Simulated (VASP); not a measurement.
# Band-edge properties of MgO (P-6m2), part 2 of 7

Wanted: where the band edges of MgO lie, how heavy the carriers are and how strain moves the gap. The start is a computed cell from the Materials Project.

VASP 6.6.1, plane waves and PAW; the level of theory is named at each step.

So far, least gap on mesh and path (eV): step 3 (bands on a dense mesh) 2.92.

**4. Effective masses**

Level of this step: PBEsol; plane waves and PAW (Mg, O) (VASP).

Masses follow from the curvature at each edge; two step lengths test the parabola and the numerical noise.

File INCAR:

```
SYSTEM = MgO
PREC = Accurate
ENCUT = 520
EDIFF = 1E-08
NELM = 100
ISMEAR = 0
SIGMA = 0.02
LREAL = .FALSE.
ALGO = Normal
GGA = PS
NBANDS = 10
LORBIT = 11
LWAVE = .FALSE.
LCHARG = .FALSE.
KPAR = 4
```

File POSCAR:

```
MgO
1.0
    2.9380209520      0.0000000000      0.0000000000
   -1.4690104760      2.5444007810      0.0000000000
    0.0000000000      0.0000000000      2.6796800000
Mg O
1 1
Direct
    0.0000000000      0.0000000000      0.0000000000
    0.3333333330      0.6666666670      0.5000000000
```

File KPOINTS:

```
Automatic mesh
0
Gamma
10 10 10
0 0 0
```

File KPOINTS_OPT:

```
points round the band edges
26
Reciprocal
  0.3333333300   0.3333333300   0.0000000000 1
  0.0000000000   0.0000000000   0.0000000000 1
  0.3295925255   0.3352037322   0.0000000000 1
  0.3370741345   0.3314629278   0.0000000000 1
  0.3333333300   0.3300936983   0.0000000000 1
  0.3333333300   0.3365729617   0.0000000000 1
  0.3333333300   0.3333333300  -0.0034118745 1
  0.3333333300   0.3333333300   0.0034118745 1
  0.3193053133   0.3403473384   0.0000000000 1
  0.3473613467   0.3263193216   0.0000000000 1
  0.3333333300   0.3211847112   0.0000000000 1
  0.3333333300   0.3454819488   0.0000000000 1
  0.3333333300   0.3333333300  -0.0127945295 1
  0.3333333300   0.3333333300   0.0127945295 1
 -0.0037408045   0.0018704022   0.0000000000 1
  0.0037408045  -0.0018704022   0.0000000000 1
  0.0000000000  -0.0032396317   0.0000000000 1
  0.0000000000   0.0032396317   0.0000000000 1
  0.0000000000   0.0000000000  -0.0034118745 1
  0.0000000000   0.0000000000   0.0034118745 1
 -0.0140280167   0.0070140084   0.0000000000 1
  0.0140280167  -0.0070140084   0.0000000000 1
  0.0000000000  -0.0121486188   0.0000000000 1
  0.0000000000   0.0121486188   0.0000000000 1
  0.0000000000   0.0000000000  -0.0127945295 1
  0.0000000000   0.0000000000   0.0127945295 1
```

Potentials, in the order of the species: Mg and O (PBE family, release 64).

Started as:

```console
mpirun -np 4 vasp_std
```

What it wrote:

```text
[... set-up lines as in an earlier step ...]
 entering main loop
       N       E                     dE             d eps       ncg     rms          rms(c)
[... 11 cycles as in an earlier step ...]
DAV:  12    -0.118165882082E+02   -0.96868E-06   -0.52086E-07  1866   0.651E-03    0.566E-04
DAV:  13    -0.118165883391E+02   -0.13095E-06   -0.13405E-08  1880   0.935E-04    0.196E-04
DAV:  14    -0.118165883552E+02   -0.16108E-07   -0.42743E-10   940   0.179E-04    0.346E-05
DAV:  15    -0.118165883656E+02   -0.10409E-07   -0.41692E-11   916   0.760E-05    0.594E-06
DAV:  16    -0.118165883667E+02   -0.10442E-08   -0.29925E-12   902   0.135E-05
   1 F= -.11816588E+02 E0= -.11816588E+02  d E =-.136032E-15
 Start KPOINTS_OPT (optional k-point list driver)
k-point batch [1-26\26]
       N       E                     dE             ncg
DAV:   1     0.112256438844E+04   -0.43285E+04      560
DAV:   2     0.437717174549E+03   -0.68485E+03      622
DAV:   3     0.421639874783E+03   -0.16077E+02      726
DAV:   4     0.421612252848E+03   -0.27622E-01      702
DAV:   5     0.421612191840E+03   -0.61009E-04      670
DAV:   6     0.421612191540E+03   -0.29962E-06      770
DAV:   7     0.421612191539E+03   -0.11153E-08      670
```

Wall time 3 s (4 MPI ranks of Intel Xeon 6975P-C (Granite Rapids), shared host); peak memory 0.61 GiB; 9 s of CPU time.

From OUTCAR (step 4):

```text
The static configuration has the point symmetry D_3h.

 Found     84 irreducible k-points:

   NELECT =       8.0000    total number of electrons

 E-fermi :   3.2811

 k-point     1 :       0.0000    0.0000    0.0000
  band No.  band energies     occupation
      1     -14.1884      2.00000
      2       2.5764      2.00000
      3       2.5764      2.00000
      4       2.7784      2.00000
      5       6.1047      0.00000
      6      14.8768      0.00000
      7      18.6327      0.00000
      8      18.6327      0.00000
      9      22.8345      0.00000
    ...

 k-point     2 :       0.1000    0.0000    0.0000
  band No.  band energies     occupation
      1     -14.0996      2.00000
      2       1.9007      2.00000
      3       2.5010      2.00000
      4       2.8106      2.00000
      5       6.7430      0.00000
      6      14.8957      0.00000
      7      17.6469      0.00000
      8      18.8917      0.00000
      9      23.7709      0.00000
    ...

  Total       -0.5330619     -0.5330619     -0.5667384      0.0000000      0.0000000     -0.0000000
  in kB      -42.6348661    -42.6348661    -45.3283505      0.0000000      0.0000000     -0.0000000
  external PRESSURE =     -43.5326943 kB  Pullay stress =       0.0000000 kB

 POSITION                                       TOTAL-FORCE (eV/Angst)
 -----------------------------------------------------------------------------------
      0.00000      0.00000      0.00000         0.000000      0.000000      0.000000
     -0.00000      1.69627      1.33984        -0.000000      0.000000      0.000000
 -----------------------------------------------------------------------------------
    total drift:                                0.000002     -0.000001     -0.000000

  FREE ENERGIE OF THE ION-ELECTRON SYSTEM (eV)
  ---------------------------------------------------
  free  energy   TOTEN  =       -11.8165883667 eV

  energy  without entropy=      -11.8165883667  energy(sigma->0) =      -11.81658837

[... 9 parts as in an earlier step ...]

[... 5 further parts left out ...]
```

Numbers from this step:

```yaml
scf_cycles: 16
bands: 10
irreducible_k_points: 84
fermi_energy: 3.281 eV
pressure: -4.353 GPa
```

Central differences; holes have negative curvature. Effective masses along the Cartesian axes:

```
edge  band from the gap  direction  step (Å⁻¹)  mass (electron masses)
 VBM                 -1          x       0.008                  -11.96
 VBM                 -1          y       0.008                  -11.96
 VBM                 -1          z       0.008                 -0.4625
 VBM                 -1          x        0.03                  -11.97
 VBM                 -1          y        0.03                  -11.95
 VBM                 -1          z        0.03                 -0.4631
 CBM                  1          x       0.008                  0.2982
 CBM                  1          y       0.008                  0.2982
 CBM                  1          z       0.008                  0.2793
 CBM                  1          x        0.03                   0.299
 CBM                  1          y        0.03                   0.299
 CBM                  1          z        0.03                  0.2804
```

The run ends at a pressure of -4.35 GPa.

**5. Dielectric tensor, Born charges and zone-centre modes**

Perturbation theory gives the screening, the Born charges and the zone-centre modes; it wants a tight threshold.

Changes to INCAR since step 4:

```diff
@@ -15 +15,3 @@
 KPAR = 4
+IBRION = 8
+LEPSILON = .TRUE.
```

POSCAR is that of step 4.

File KPOINTS:

```
Automatic mesh
0
Gamma
16 16 14
0 0 0
```

Started as:

```console
mpirun -np 4 vasp_std
```

What it wrote:

```text
[... set-up lines as in an earlier step ...]
 entering main loop
       N       E                     dE             d eps       ncg     rms          rms(c)
DAV:   1     0.135605462205E+02    0.13561E+02   -0.46394E+03  5592   0.705E+02
DAV:   2    -0.127999226786E+02   -0.26360E+02   -0.25395E+02  5416   0.137E+02
DAV:   3    -0.133809034498E+02   -0.58098E+00   -0.58057E+00  5762   0.187E+01
DAV:   4    -0.133822836258E+02   -0.13802E-02   -0.13801E-02  5348   0.104E+00
DAV:   5    -0.133822883058E+02   -0.46800E-05   -0.46800E-05  5602   0.598E-02    0.682E+00
DAV:   6    -0.118846187951E+02    0.14977E+01   -0.89300E+00  4892   0.171E+01    0.238E+00
DAV:   7    -0.118414647906E+02    0.43154E-01   -0.75116E-02  5222   0.257E+00    0.134E+00
DAV:   8    -0.118169621881E+02    0.24503E-01   -0.36699E-02  4914   0.216E+00    0.237E-01
DAV:   9    -0.118167541989E+02    0.20799E-03   -0.19553E-04  5768   0.114E-01    0.184E-01
DAV:  10    -0.118166144809E+02    0.13972E-03   -0.62958E-04  5040   0.217E-01    0.151E-02
DAV:  11    -0.118166131863E+02    0.12946E-05   -0.11914E-05  5240   0.225E-02    0.604E-03
DAV:  12    -0.118166139654E+02   -0.77910E-06   -0.67545E-07  5314   0.716E-03    0.519E-04
DAV:  13    -0.118166141078E+02   -0.14244E-06   -0.42318E-08  5348   0.129E-03    0.162E-04
DAV:  14    -0.118166141392E+02   -0.31341E-07   -0.90454E-10  2692   0.215E-04    0.279E-05
DAV:  15    -0.118166141476E+02   -0.84469E-08   -0.41454E-11  2558   0.662E-05
   1 F= -.11816614E+02 E0= -.11816614E+02  d E =-.303582E-49
 Linear response reoptimize wavefunctions to high precision
DAV:   1    -0.118166141490E+02   -0.14040E-08   -0.31659E-12  2752   0.156E-05
DAV:   2    -0.118166141490E+02    0.80718E-11   -0.66384E-13  2540   0.479E-06
 Linear response G [H, r] |phi>, progress :
  Direction:   1
       N       E                     dE             d eps       ncg     rms
RMM:   1    -0.279364681399E+02   -0.27936E+02    0.49563E+01 11167   0.500E+01
RMM:   2    -0.272335457551E+02    0.70292E+00   -0.68697E-01  7724   0.674E+00
RMM:   3    -0.272358268334E+02   -0.22811E-02   -0.44636E-03  7989   0.426E-01
RMM:   4    -0.272358740835E+02   -0.47250E-04   -0.56851E-05  8453   0.398E-02
RMM:   5    -0.272358742752E+02   -0.19166E-06   -0.24445E-07  8610   0.363E-03
RMM:   6    -0.272358742912E+02   -0.16054E-07   -0.23715E-08  8348   0.412E-04
RMM:   7    -0.272358742923E+02   -0.11087E-08   -0.36730E-08  6463   0.101E-04
 Linear response G [H, r] |phi>, progress :
  Direction:   2
       N       E                     dE             d eps       ncg     rms
RMM:   1    -0.300634086722E+02   -0.30063E+02    0.19174E+01 11019   0.497E+01
RMM:   2    -0.302607859856E+02   -0.19738E+00   -0.57693E-01  7725   0.625E+00
RMM:   3    -0.302631004310E+02   -0.23144E-02   -0.39615E-03  8007   0.406E-01
RMM:   4    -0.302631784814E+02   -0.78050E-04   -0.45540E-05  8534   0.369E-02
RMM:   5    -0.302631793190E+02   -0.83760E-06   -0.64199E-07  8704   0.334E-03
RMM:   6    -0.302631792945E+02    0.24561E-07   -0.60311E-08  8395   0.355E-04
RMM:   7    -0.302631792899E+02    0.45505E-08   -0.79638E-09  6451   0.826E-05
 Linear response G [H, r] |phi>, progress :
  Direction:   3
       N       E                     dE             d eps       ncg     rms
RMM:   1    -0.288423945515E+02   -0.28842E+02    0.30352E+01 10426   0.473E+01
RMM:   2    -0.287203069352E+02    0.12209E+00   -0.49503E-01  7716   0.558E+00
RMM:   3    -0.287224306579E+02   -0.21237E-02   -0.29267E-03  7923   0.361E-01
RMM:   4    -0.287224956123E+02   -0.64954E-04   -0.71311E-05  8597   0.378E-02
RMM:   5    -0.287224949570E+02    0.65528E-06   -0.14020E-06  8637   0.364E-03
RMM:   6    -0.287224948776E+02    0.79398E-07   -0.84549E-08  8215   0.435E-04
RMM:   7    -0.287224948705E+02    0.71273E-08   -0.55813E-09  6484   0.907E-05
 Linear response to external field (no local field effect), progress :
  Direction:   1
       N       E                     dE             d eps       ncg     rms          rms(c)
RMM:   1    -0.118982631838E+00   -0.11898E+00   -0.39248E-01 11158   0.170E+00
RMM:   2    -0.121963083654E+00   -0.29805E-02   -0.11012E-03  7661   0.234E-01
RMM:   3    -0.121966517202E+00   -0.34335E-05   -0.38203E-06  7926   0.136E-02
RMM:   4    -0.121966540697E+00   -0.23494E-07   -0.18850E-08  8059   0.113E-03
RMM:   5    -0.121966541288E+00   -0.59108E-09    0.15892E-10  6845   0.107E-04
 change of polarisation eV/A/(eV/A) component  1 :     0.244    -0.078    -0.024
 dielectric tensor                  component  1 :     3.204    -0.705    -0.219
 Linear response to external field (no local field effect), progress :
  Direction:   2
       N       E                     dE             d eps       ncg     rms          rms(c)
RMM:   1    -0.156407117077E+00   -0.15641E+00   -0.56056E-01 10905   0.181E+00
RMM:   2    -0.159179920230E+00   -0.27728E-02   -0.15044E-03  7594   0.259E-01
RMM:   3    -0.159186158275E+00   -0.62380E-05   -0.60242E-06  7966   0.160E-02
RMM:   4    -0.159186178556E+00   -0.20282E-07   -0.54985E-08  8112   0.132E-03
RMM:   5    -0.159186177091E+00    0.14653E-08   -0.22519E-09  6948   0.119E-04
 change of polarisation eV/A/(eV/A) component  2 :    -0.078     0.318    -0.038
 dielectric tensor                  component  2 :    -0.705     3.876    -0.341
 Linear response to external field (no local field effect), progress :
  Direction:   3
       N       E                     dE             d eps       ncg     rms          rms(c)
RMM:   1    -0.140923080972E+00   -0.14092E+00   -0.49493E-01 10668   0.163E+00
RMM:   2    -0.145480711325E+00   -0.45576E-02   -0.15289E-03  7547   0.227E-01
RMM:   3    -0.145486942083E+00   -0.62308E-05   -0.41821E-06  7885   0.126E-02
RMM:   4    -0.145486970581E+00   -0.28498E-07   -0.21212E-08  7842   0.102E-03
RMM:   5    -0.145486971070E+00   -0.48985E-09    0.25004E-10  6443   0.951E-05
 change of polarisation eV/A/(eV/A) component  3 :    -0.024    -0.038     0.291
 dielectric tensor                  component  3 :    -0.219    -0.341     3.628
 Linear response to external field, progress :
  Direction:   1
       N       E                     dE             d eps       ncg     rms          rms(c)
RMM:   1    -0.137901171489E+00   -0.13790E+00   -0.47858E-01 47510   0.172E+00
RMM:   2    -0.140571511594E+00   -0.26703E-02   -0.12692E-03 33064   0.232E-01    0.572E-01
RMM:   3    -0.137856300421E+00    0.27152E-02   -0.15479E-03 33080   0.304E-01    0.340E-01
RMM:   4    -0.145088830379E+00   -0.72325E-02   -0.28557E-03 33252   0.432E-01    0.327E-02
RMM:   5    -0.145869187034E+00   -0.78036E-03   -0.31654E-05 35002   0.509E-02    0.671E-03
RMM:   6    -0.145975771286E+00   -0.10658E-03   -0.30041E-07 36199   0.494E-03    0.250E-03
RMM:   7    -0.146004732647E+00   -0.28961E-04   -0.79920E-08 36040   0.245E-03    0.183E-04
RMM:   8    -0.146006012372E+00   -0.12797E-05    0.58819E-08 37436   0.357E-04    0.997E-05
RMM:   9    -0.146005702380E+00    0.30999E-06    0.12909E-07 32017   0.135E-04    0.636E-06
 change of polarisation eV/A/(eV/A) component  1 :     0.268    -0.000     0.013
 dielectric tensor                  component  1 :     3.422    -0.000     0.122
 Linear response to external field, progress :
  Direction:   2
       N       E                     dE             d eps       ncg     rms          rms(c)
RMM:   1    -0.138046115846E+00   -0.13805E+00   -0.48003E-01 26574   0.170E+00
RMM:   2    -0.140571435009E+00   -0.25253E-02   -0.12799E-03 18450   0.232E-01    0.573E-01
RMM:   3    -0.137863455222E+00    0.27080E-02   -0.15263E-03 18454   0.304E-01    0.340E-01
RMM:   4    -0.145095498648E+00   -0.72320E-02   -0.28546E-03 18570   0.432E-01    0.326E-02
RMM:   5    -0.145862797835E+00   -0.76730E-03   -0.32251E-05 19566   0.511E-02    0.664E-03
RMM:   6    -0.145978532352E+00   -0.11573E-03   -0.31142E-07 20203   0.506E-03    0.250E-03
RMM:   7    -0.146004780620E+00   -0.26248E-04   -0.83041E-08 20032   0.243E-03    0.184E-04
RMM:   8    -0.146005684724E+00   -0.90410E-06    0.36487E-08 20688   0.306E-04    0.913E-05
RMM:   9    -0.146005725364E+00   -0.40640E-07    0.53797E-08 17556   0.123E-04    0.118E-05
RMM:  10    -0.146005746077E+00   -0.20713E-07   -0.59414E-11 10438   0.237E-05    0.339E-06
 change of polarisation eV/A/(eV/A) component  2 :    -0.023     0.268    -0.027
 dielectric tensor                  component  2 :    -0.203     3.422    -0.241
 Linear response to external field, progress :
  Direction:   3
       N       E                     dE             d eps       ncg     rms          rms(c)
RMM:   1    -0.140923366067E+00   -0.14092E+00   -0.49493E-01 16434   0.163E+00
RMM:   2    -0.145480677088E+00   -0.45573E-02   -0.15286E-03 11536   0.227E-01    0.591E-01
RMM:   3    -0.142092525797E+00    0.33882E-02   -0.15466E-03 11561   0.305E-01    0.348E-01
RMM:   4    -0.149061434309E+00   -0.69689E-02   -0.29694E-03 11519   0.426E-01    0.321E-02
RMM:   5    -0.149701433612E+00   -0.64000E-03   -0.31745E-05 12237   0.509E-02    0.654E-03
RMM:   6    -0.149808113000E+00   -0.10668E-03   -0.33629E-07 12590   0.483E-03    0.244E-03
RMM:   7    -0.149821773669E+00   -0.13661E-04   -0.96456E-08 12344   0.240E-03    0.213E-04
RMM:   8    -0.149822164034E+00   -0.39036E-06    0.22490E-08 12933   0.416E-04    0.111E-04
RMM:   9    -0.149821897250E+00    0.26678E-06    0.30375E-08 11198   0.157E-04    0.654E-06
 change of polarisation eV/A/(eV/A) component  3 :    -0.005    -0.038     0.275
 dielectric tensor                  component  3 :    -0.049    -0.348     3.487
 Linear response DOF=           4
 Linear response progress:
  Degree of freedom:   1/  4
       N       E                     dE             d eps       ncg     rms          rms(c)
RMM:   1    -0.186005844687E-02   -0.18601E-02   -0.77051E-04 45147   0.506E-01
RMM:   2    -0.181344874328E-02    0.46610E-04   -0.12266E-04 31526   0.857E-02    0.322E-02
RMM:   3    -0.179562888444E-02    0.17820E-04   -0.10865E-05 33472   0.251E-02    0.178E-02
RMM:   4    -0.179807470830E-02   -0.24458E-05   -0.11346E-05 33429   0.257E-02    0.314E-03
RMM:   5    -0.179918628996E-02   -0.11116E-05   -0.18191E-07 34107   0.421E-03    0.342E-04
RMM:   6    -0.179917806310E-02    0.82269E-08    0.57059E-09 34018   0.391E-04    0.150E-04
 first order change of Fermi-energy  -0.16741E-01
 force on displaced ion       1 direction 1 :  -3.318  -0.000   0.000
 Born effective charge ion    1 direction 1 :   1.981   0.000   0.000
 Linear response progress:
  Degree of freedom:   2/  4
       N       E                     dE             d eps       ncg     rms          rms(c)
RMM:   1    -0.202956648209E-02   -0.20296E-02    0.24795E-03 15378   0.569E-01
RMM:   2    -0.209584529021E-02   -0.66279E-04   -0.11885E-04 11072   0.825E-02    0.311E-02
RMM:   3    -0.207496825441E-02    0.20877E-04   -0.14527E-05 11651   0.274E-02    0.165E-02
RMM:   4    -0.207572497563E-02   -0.75672E-06   -0.12277E-05 11755   0.246E-02    0.341E-03
RMM:   5    -0.207583258722E-02   -0.10761E-06   -0.20556E-07 11958   0.374E-03    0.378E-04
RMM:   6    -0.207553750102E-02    0.29509E-06   -0.18937E-09 12136   0.336E-04    0.151E-04
RMM:   7    -0.207539098509E-02    0.14652E-06   -0.10249E-09 12279   0.231E-04    0.244E-05
RMM:   8    -0.207541150219E-02   -0.20517E-07   -0.72005E-10 12555   0.199E-05    0.368E-06
RMM:   9    -0.207540909567E-02    0.24065E-08    0.30161E-10 11804   0.471E-06    0.840E-07
 first order change of Fermi-energy   0.78883E-04
 force on displaced ion       1 direction 3 :   0.000  -0.000  -3.392
 Born effective charge ion    1 direction 3 :   0.000  -0.000   2.092
 Linear response progress:
  Degree of freedom:   3/  4
       N       E                     dE             d eps       ncg     rms          rms(c)
RMM:   1    -0.354485619900E+00   -0.35449E+00    0.38158E-01 38044   0.421E+00
RMM:   2    -0.355044628837E+00   -0.55901E-03   -0.18307E-03 33179   0.337E-01    0.118E-01
RMM:   3    -0.356315445599E+00   -0.12708E-02   -0.28889E-04 31906   0.124E-01    0.652E-02
RMM:   4    -0.358227508467E+00   -0.19121E-02   -0.30841E-04 30643   0.131E-01    0.170E-02
RMM:   5    -0.358189368449E+00    0.38140E-04   -0.48443E-06 34830   0.212E-02    0.163E-03
RMM:   6    -0.358182818141E+00    0.65503E-05   -0.47056E-08 36496   0.183E-03    0.921E-04
RMM:   7    -0.358174438718E+00    0.83794E-05   -0.17377E-08 36377   0.774E-04    0.688E-05
RMM:   8    -0.358174461927E+00   -0.23208E-07   -0.31121E-08 36759   0.598E-05    0.255E-05
RMM:   9    -0.358174530313E+00   -0.68387E-07   -0.34748E-09 37225   0.449E-05    0.256E-06
RMM:  10    -0.358174535570E+00   -0.52563E-08   -0.30344E-08 34254   0.780E-06    0.961E-07
 first order change of Fermi-energy   0.17545E-01
 force on displaced ion       2 direction 1 :  -3.322  -0.000   0.000
 Born effective charge ion    2 direction 1 :  -1.982  -0.000   0.000
 Linear response progress:
  Degree of freedom:   4/  4
       N       E                     dE             d eps       ncg     rms          rms(c)
RMM:   1    -0.352668234579E+00   -0.35267E+00    0.38632E-01 13053   0.416E+00
RMM:   2    -0.354041080298E+00   -0.13728E-02   -0.19896E-03 11721   0.329E-01    0.123E-01
RMM:   3    -0.355320375451E+00   -0.12793E-02   -0.28032E-04 11148   0.123E-01    0.689E-02
RMM:   4    -0.357307854244E+00   -0.19875E-02   -0.30812E-04 10763   0.133E-01    0.170E-02
RMM:   5    -0.357261381534E+00    0.46473E-04   -0.53970E-06 12166   0.216E-02    0.179E-03
RMM:   6    -0.357251028478E+00    0.10353E-04   -0.43917E-08 12760   0.183E-03    0.968E-04
RMM:   7    -0.357241638912E+00    0.93896E-05   -0.52776E-09 12554   0.758E-04    0.615E-05
RMM:   8    -0.357241633995E+00    0.49169E-08    0.19572E-09 13015   0.590E-05    0.247E-05
 first order change of Fermi-energy   0.27334E-03
 force on displaced ion       2 direction 3 :  -0.000  -0.000  -3.384
 Born effective charge ion    2 direction 3 :   0.000   0.000  -2.093
 Born effective charges drift removed
 Linear response finished
```

Elapsed: 95 s, on 4 MPI ranks; peak memory 2.9 GiB.

(Continued in part 3 of 7.)

[Lines on the potential files, build, host, timing and source positions are cut from VASP's logs without a mark.]

[Logs are printed without paths, hosts, clocks, repeated set-up lines and the standing remarks that a program may print on its own settings, such as how far it seeks lower states.]

[Hosts, paths, dates, database ids (printed as entryN), source tags and the programs' standing remarks are cut or masked in the printed files.]

[In band tables of VASP the shares of atoms and orbitals are scaled to a sum of 1 inside the atoms' spheres.]

[Gaps and slopes under strain along one axis are those of the sampled path and mesh points; where strain splits equal valleys, another of them can be the edge.]
